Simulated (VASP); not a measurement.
# ScAu3 (Fm-3m) in VASP: notebook, part 2 of 2

VASP 6.6.1. The steps go on from the part before.

**3. Single point, PBEsol+D4**

This run uses another cell than the first one, of 17.84 Å³/atom.

Contents of INCAR:

```
PREC = Accurate
ENCUT = 520
EDIFF = 1E-7
ISMEAR = 1
SIGMA = 0.05
LREAL = False
LASPH = True
NELM = 80
ALGO = Normal
ISIF = 2
LWAVE = False
LCHARG = False
GGA = PS
IVDW = 13
NBANDS = 30
```

Contents of KPOINTS:

```
Automatic mesh
0
Gamma
  6 6 6
```

Contents of POSCAR:

```
ScAu3
1.0
    0.0000000000      3.2922444304      3.2922444304
    3.2922444304      0.0000000000      3.2922444304
    3.2922444304      3.2922444304      0.0000000000
Sc Au
1 3
Direct
    0.0000000000      0.0000000000      0.0000000000
    0.2500000000      0.2500000000      0.2500000000
    0.7500000000      0.7500000000      0.7500000000
    0.5000000000      0.5000000000      0.5000000000
```

Potentials or basis: VASP PAW PBE potentials, release 64 (Sc_sv, Au).

Command:

```sh
$ cat potpaw_PBE.64/Sc_sv/POTCAR potpaw_PBE.64/Au/POTCAR > POTCAR
$ mpirun -np 1 vasp_std > vasp.out
```

OUTCAR:

```text
PREC = Accurate
   ENCUT = 520
   EDIFF = 1E-7
   ISMEAR = 1
   LREAL = False
   LASPH = True
   NELM = 80
   ISIF = 2
   GGA = PS
   IVDW = 13

 ion  position               nearest neighbor table
   1  0.000  0.000  0.000-   3 2.85   3 2.85   3 2.85   2 2.85   3 2.85   2 2.85   2 2.85   2 2.85
                             4 3.29   4 3.29   4 3.29   4 3.29   4 3.29   4 3.29
   2  0.250  0.250  0.250-   1 2.85   1 2.85   1 2.85   1 2.85   4 2.85   4 2.85   4 2.85   4 2.85
                             3 3.29   3 3.29   3 3.29   3 3.29   3 3.29   3 3.29
   3  0.750  0.750  0.750-   4 2.85   4 2.85   4 2.85   1 2.85   4 2.85   1 2.85   1 2.85   1 2.85
                             2 3.29   2 3.29   2 3.29   2 3.29   2 3.29   2 3.29
   4  0.500  0.500  0.500-   2 2.85   2 2.85   2 2.85   2 2.85   3 2.85   3 2.85   3 2.85   3 2.85
                             1 3.29   1 3.29   1 3.29   1 3.29   1 3.29   1 3.29

  LATTYP: Found a face centered cubic cell.
 ALAT       =     6.5844888608

  Lattice vectors:

 A1 = (   0.0000000000,   3.2922444304,   3.2922444304)
 A2 = (   3.2922444304,   0.0000000000,   3.2922444304)
 A3 = (   3.2922444304,   3.2922444304,   0.0000000000)

Analysis of symmetry for initial positions (statically):
=====================================================================
 Subroutine PRICEL returns:
 Original cell was already a primitive cell.

 Routine SETGRP: Setting up the symmetry group for a
 face centered cubic supercell.

 Subroutine GETGRP returns: Found 48 space group operations
 (whereof 48 operations were pure point group operations)
 out of a pool of 48 trial point group operations.

The static configuration has the point symmetry O_h .

Analysis of symmetry for dynamics (positions and initial velocities):
=====================================================================
 Subroutine PRICEL returns:
 Original cell was already a primitive cell.

 Routine SETGRP: Setting up the symmetry group for a
 face centered cubic supercell.

 Subroutine GETGRP returns: Found 48 space group operations
 (whereof 48 operations were pure point group operations)
[... 120 lines left out ...]
  Thomas-Fermi vector in A             =   2.516995
   LORBIT       =      0    0 simple, 1 ext, 2 COOP (PROOUT), +10 PAW based schemes
   GGA     = PS    functional components
   LHFCALC =     F    Hartree Fock is set to
   AEXX    =    0.0000 exact exchange contribution
   IVDW    =    13    specifies the selected vdW correction
   LEPSILON=     F    determine dielectric tensor
   LRPA    =     F    only Hartree local field effects (RPA)
 non-spin polarized calculation
 Methfessel and Paxton  Order N= 1 SIGMA  =   0.05
  energy-cutoff  :      520.00
  volume of cell :       71.37
 maximum number of plane-waves:      1948
 NGX is ok and might be reduce to    36
   NGX = 17   NGY = 17   NGZ = 17

 number of electron      43.9999996 magnetization

 Free energy of the ion-electron system (eV)
  ---------------------------------------------------
  ext. energy  EPLUGINS =         0.00000000
  ---------------------------------------------------
  free energy    TOTEN  =       -20.79491219 eV

  energy without entropy =      -20.79170588  energy(sigma->0) =      -20.79384342

 E-fermi :   8.1446     XC(G=0): -12.3128

 val. band max:        8.1375218942   @ k =   0.5000   0.1667   0.0000
 cond. band min:       8.1465179172   @ k =   0.3333   0.3333   0.0000
 fundamental gap:      0.0089960231
 Fermi energy:         8.1446460132

 k-point     1 :       0.0000    0.0000    0.0000
  band No.  band energies     occupation
      1     -41.5253      2.00000
      2     -20.2455      2.00000
      3     -20.2455      2.00000
      4     -20.2455      2.00000
      5      -0.8962      2.00000
      6       1.8155      2.00000
[... 517 lines left out ...]
     29      14.4012      0.00000
     30      14.8236      0.00000

------------------------ aborting loop because EDIFF is reached ----------------------------------------

  DFT-D4 for vdW energy calculation

  Edisp (eV):   -1.36250

  FORCE on cell =-STRESS in cart. coord.  units (eV):
  Direction    XX          YY          ZZ          XY          YZ          ZX
  --------------------------------------------------------------------------------------
  -------------------------------------------------------------------------------------
  Total      -2.02357    -2.02357    -2.02357     0.00000     0.00000    -0.00000
  in kB     -45.42779   -45.42779   -45.42779     0.00000     0.00000    -0.00000
  external pressure =      -45.43 kB  Pullay stress =        0.00 kB

 VOLUME and BASIS-vectors are now :
 -----------------------------------------------------------------------------
  energy-cutoff  :      520.00
  volume of cell :       71.37
      direct lattice vectors                 reciprocal lattice vectors
     0.000000000  3.292244430  3.292244430    -0.151872077  0.151872077  0.151872077
     3.292244430  0.000000000  3.292244430     0.151872077 -0.151872077  0.151872077
     3.292244430  3.292244430  0.000000000     0.151872077  0.151872077 -0.151872077

 POSITION                                       TOTAL-FORCE (eV/Angst)
 -----------------------------------------------------------------------------------
      0.00000      0.00000      0.00000        -0.000000      0.000000      0.000000
      1.64612      1.64612      1.64612        -0.000000     -0.000000     -0.000000
      4.93837      4.93837      4.93837         0.000000      0.000000      0.000000
      3.29224      3.29224      3.29224        -0.000000      0.000000      0.000000
 -----------------------------------------------------------------------------------
    total drift:                                0.000000      0.000000      0.000000

  FREE ENERGIE OF THE ION-ELECTRON SYSTEM (eV)
  ---------------------------------------------------
  free  energy   TOTEN  =       -22.1574108448 eV

  energy  without entropy=      -22.1542045383  energy(sigma->0) =      -22.15634208
```

stdout:

```text
POSCAR found type information on POSCAR ScAu
 POSCAR found :  2 types and       4 ions
 scaLAPACK will be used
 -----------------------------------------------------------------------------
|                                                                             |
|                                                                             |
|     You enforced a specific xc type in the INCAR file but a different       |
|     I HOPE YOU KNOW WHAT YOU ARE DOING!                                     |
|                                                                             |
 -----------------------------------------------------------------------------

 LDA part: xc-table for (Slater+PW92), standard interpolation
 POSCAR, INCAR and KPOINTS ok, starting setup
 FFT: planning ... GRIDC
 FFT: planning ... GRID_SOFT
 FFT: planning ... GRID
 WAVECAR not read
 entering main loop
```

Run time: 47 s. Hardware: 1 thread of Intel Xeon Platinum 8488C (Sapphire Rapids), shared host; peak memory 0.21 GiB.

What came out:

* Free energy: -22.1574 eV
* Pressure: -4.5 GPa
* Band gap on the k mesh: zero (bands 22 and 23 overlap by 2.34 eV)
* Dispersion energy per atom: -0.341 eV

Levels at points of the mesh, in eV from the Fermi level:
| k point | band 18 | band 19 | band 20 | band 21 | band 22 | band 23 | band 24 | band 25 | band 26 | band 27 |
| --- | --- | --- | --- | --- | --- | --- | --- | --- | --- | --- |
| (0.00, 0.00, 0.00) | -3.04 | -2.98 | -2.98 | 1.17 | 1.17 | 1.17 | 2.26 | 2.49 | 2.49 | 4.87 |
| (0.50, 0.00, 0.00) | -3.18 | -2.75 | -2.75 | -2.08 | 0.67 | 0.67 | 2.04 | 2.10 | 2.10 | 3.32 |
| (0.50, 0.50, 0.00) | -2.88 | -2.88 | -2.30 | -2.21 | -0.33 | -0.33 | -0.17 | 2.09 | 2.29 | 2.29 |

Caveat: the cell stands under tension; the PAW data sets were made with another functional, which shifts forces and pressure a little; spin-orbit coupling is left out, which moves the levels of the heavy elements.

**4. Single point, PBEsol+D4**

This run uses another cell than the first one, of 18.39 Å³/atom.

INCAR is that of step 3.

KPOINTS is that of step 3.

Contents of POSCAR:

```
ScAu3
1.0
    0.0000000000      3.3255016756      3.3255016756
    3.3255016756      0.0000000000      3.3255016756
    3.3255016756      3.3255016756      0.0000000000
Sc Au
1 3
Direct
    0.0000000000      0.0000000000      0.0000000000
    0.2500000000      0.2500000000      0.2500000000
    0.7500000000      0.7500000000      0.7500000000
    0.5000000000      0.5000000000      0.5000000000
```

Command:

```sh
$ cat potpaw_PBE.64/Sc_sv/POTCAR potpaw_PBE.64/Au/POTCAR > POTCAR
$ mpirun -np 1 vasp_std > vasp.out
```

Run time: 53 s. Hardware: 1 thread of Intel Xeon Platinum 8488C (Sapphire Rapids), shared host; peak memory 0.21 GiB.

The run converged. Its results:

| Property | Result |
| --- | --- |
| Free energy | -22.0742 eV |
| Pressure | -7.8 GPa |
| Band gap on the k mesh | zero (bands 22 and 23 overlap by 2.24 eV) |
| Dispersion energy per atom | -0.331 eV |

Levels at points of the mesh, in eV from the Fermi level:
```csv
k point,band 20,band 21,band 22,band 23,band 24,band 25
"(0.00, 0.00, 0.00)",-2.94,1.12,1.12,1.12,2.14,2.40
"(0.50, 0.00, 0.00)",-2.71,-2.07,0.65,0.65,1.97,2.03
"(0.50, 0.50, 0.00)",-2.27,-2.21,-0.29,-0.29,-0.20,2.03
```

Caveat: the cell stands under tension; the PAW data sets were made with another functional, which shifts forces and pressure a little; spin-orbit coupling is left out, which moves the levels of the heavy elements.

**5. Single point, PBEsol+D4**

This run uses another cell than the first one, of 18.93 Å³/atom.

Contents of INCAR:

```
SYSTEM = ScAu3
ALGO     = Normal         ! electronic algorithm
EDIFF    = 1E-7           ! SCF threshold, eV
ENCUT    = 520            ! plane-wave cutoff, eV
GGA      = PS             ! functional
ISIF     = 2              ! what is computed and relaxed
ISMEAR   = 1              ! smearing method
IVDW     = 13             ! dispersion correction
LASPH    = .TRUE.         ! aspherical terms in the spheres
LCHARG   = .FALSE.        ! write CHGCAR
LREAL    = .FALSE.        ! projectors in reciprocal space
LWAVE    = .FALSE.        ! write WAVECAR
NBANDS   = 30             ! bands
NELM     = 100            ! most SCF steps
PREC     = Accurate       ! precision mode
SIGMA    = 0.05           ! smearing width, eV
```

Contents of KPOINTS:

```
k-points
0
G
  6 6 6
  0 0 0
```

Contents of POSCAR:

```
ScAu3
1.0
    0.0000000000      3.3581067124      3.3581067124
    3.3581067124      0.0000000000      3.3581067124
    3.3581067124      3.3581067124      0.0000000000
Sc Au
1 3
Direct
    0.0000000000      0.0000000000      0.0000000000
    0.2500000000      0.2500000000      0.2500000000
    0.7500000000      0.7500000000      0.7500000000
    0.5000000000      0.5000000000      0.5000000000
```

Command:

```sh
$ cat potpaw_PBE.64/Sc_sv/POTCAR potpaw_PBE.64/Au/POTCAR > POTCAR
$ mpirun -np 1 vasp_std > vasp.out
```

Wall time 40 s (1 thread of Intel Xeon Platinum 8488C (Sapphire Rapids), shared host); peak memory 0.22 GiB.

It converged, with:

| Item | Value |
| --- | --- |
| Free energy | -21.9488 eV |
| Pressure | -10.7 GPa |
| Band gap on the k mesh | zero (bands 22 and 23 overlap by 2.14 eV) |
| Dispersion energy per atom | -0.322 eV |

Levels at points of the mesh, in eV from the Fermi level:
```
           k point  band 20  band 21  band 22  band 23  band 24  band 25
(0.00, 0.00, 0.00)    -2.92     1.06     1.06     1.06     2.01     2.28
(0.50, 0.00, 0.00)    -2.70    -2.08     0.62     0.62     1.88     1.94
(0.50, 0.50, 0.00)    -2.27    -2.21    -0.26    -0.25    -0.25     1.94
```

Caveat: the cell stands under tension; the PAW data sets were made with another functional, which shifts forces and pressure a little; spin-orbit coupling is left out, which moves the levels of the heavy elements.

**6. Single point, PBEsol+D4**

This run uses another cell than the first one, of 19.48 Å³/atom.

Contents of INCAR:

```
  ALGO = Normal
  EDIFF = 1E-6
  ENCUT = 520
  GGA = PS
  ISIF = 2
  ISMEAR = 1
  IVDW = 13
  LASPH = T
  LCHARG = F
  LREAL = F
  LWAVE = F
  NBANDS = 30
  NELM = 100
  PREC = Accurate
  SIGMA = 0.05
```

Contents of KPOINTS:

```
k-points
0
Gamma
  6 6 6
```

Contents of POSCAR:

```
ScAu3
1.0
    0.0000000000      3.3900906060      3.3900906060
    3.3900906060      0.0000000000      3.3900906060
    3.3900906060      3.3900906060      0.0000000000
Sc Au
1 3
Direct
    0.0000000000      0.0000000000      0.0000000000
    0.2500000000      0.2500000000      0.2500000000
    0.7500000000      0.7500000000      0.7500000000
    0.5000000000      0.5000000000      0.5000000000
```

Potentials or basis: VASP PAW PBE potentials, release 64 (Sc_sv, Au).

Command:

```sh
$ cat potpaw_PBE.64/Sc_sv/POTCAR potpaw_PBE.64/Au/POTCAR > POTCAR
$ mpirun -np 1 vasp_std > vasp.out
```

It took 47 s on 1 thread of Intel Xeon Platinum 8488C (Sapphire Rapids), shared host; peak memory 0.21 GiB.

The run converged. Its results:

| Item | Value |
| --- | --- |
| Free energy | -21.7864 eV |
| Pressure | -13.2 GPa |
| Band gap on the k mesh | zero (bands 22 and 23 overlap by 2.04 eV) |
| Dispersion energy per atom | -0.313 eV |

Levels at points of the mesh, in eV from the Fermi level:
```tsv
k point	band 20	band 21	band 22	band 23	band 24	band 25
(0.00, 0.00, 0.00)	-2.92	0.98	0.98	0.98	1.87	2.16
(0.50, 0.00, 0.00)	-2.70	-2.10	0.57	0.57	1.78	1.84
(0.50, 0.50, 0.00)	-2.28	-2.24	-0.33	-0.23	-0.23	1.84
```

Caveat: the cell stands under tension; the PAW data sets were made with another functional, which shifts forces and pressure a little; spin-orbit coupling is left out, which moves the levels of the heavy elements.

**7. The runs side by side**

```csv
cell,gap on the mesh (eV),pressure (GPa)
"a = 4.608 Å, angles 60.0°, 4 atoms",none,-0.4
"a = 4.656 Å, angles 60.0°, 4 atoms",none,-4.5
"a = 4.703 Å, angles 60.0°, 4 atoms",none,-7.8
"a = 4.749 Å, angles 60.0°, 4 atoms",none,-10.7
"a = 4.794 Å, angles 60.0°, 4 atoms",none,-13.2
```

Alike in all rows: task single point; level PBEsol+D4; potentials or basis VASP PAW PBE potentials, release 64 (Sc_sv, Au); no spin polarisation; k mesh 6 × 6 × 6; cutoff (eV) 520; smearing methfessel-paxton 0.05 eV.

Caveats: the PAW data sets were made with another functional, which shifts forces and pressure a little; spin-orbit coupling is left out, which moves the levels of the heavy elements; the cell stands under tension (at least some runs).

Total energies depend on the potentials used, so only differences within one code and one set of settings carry meaning.
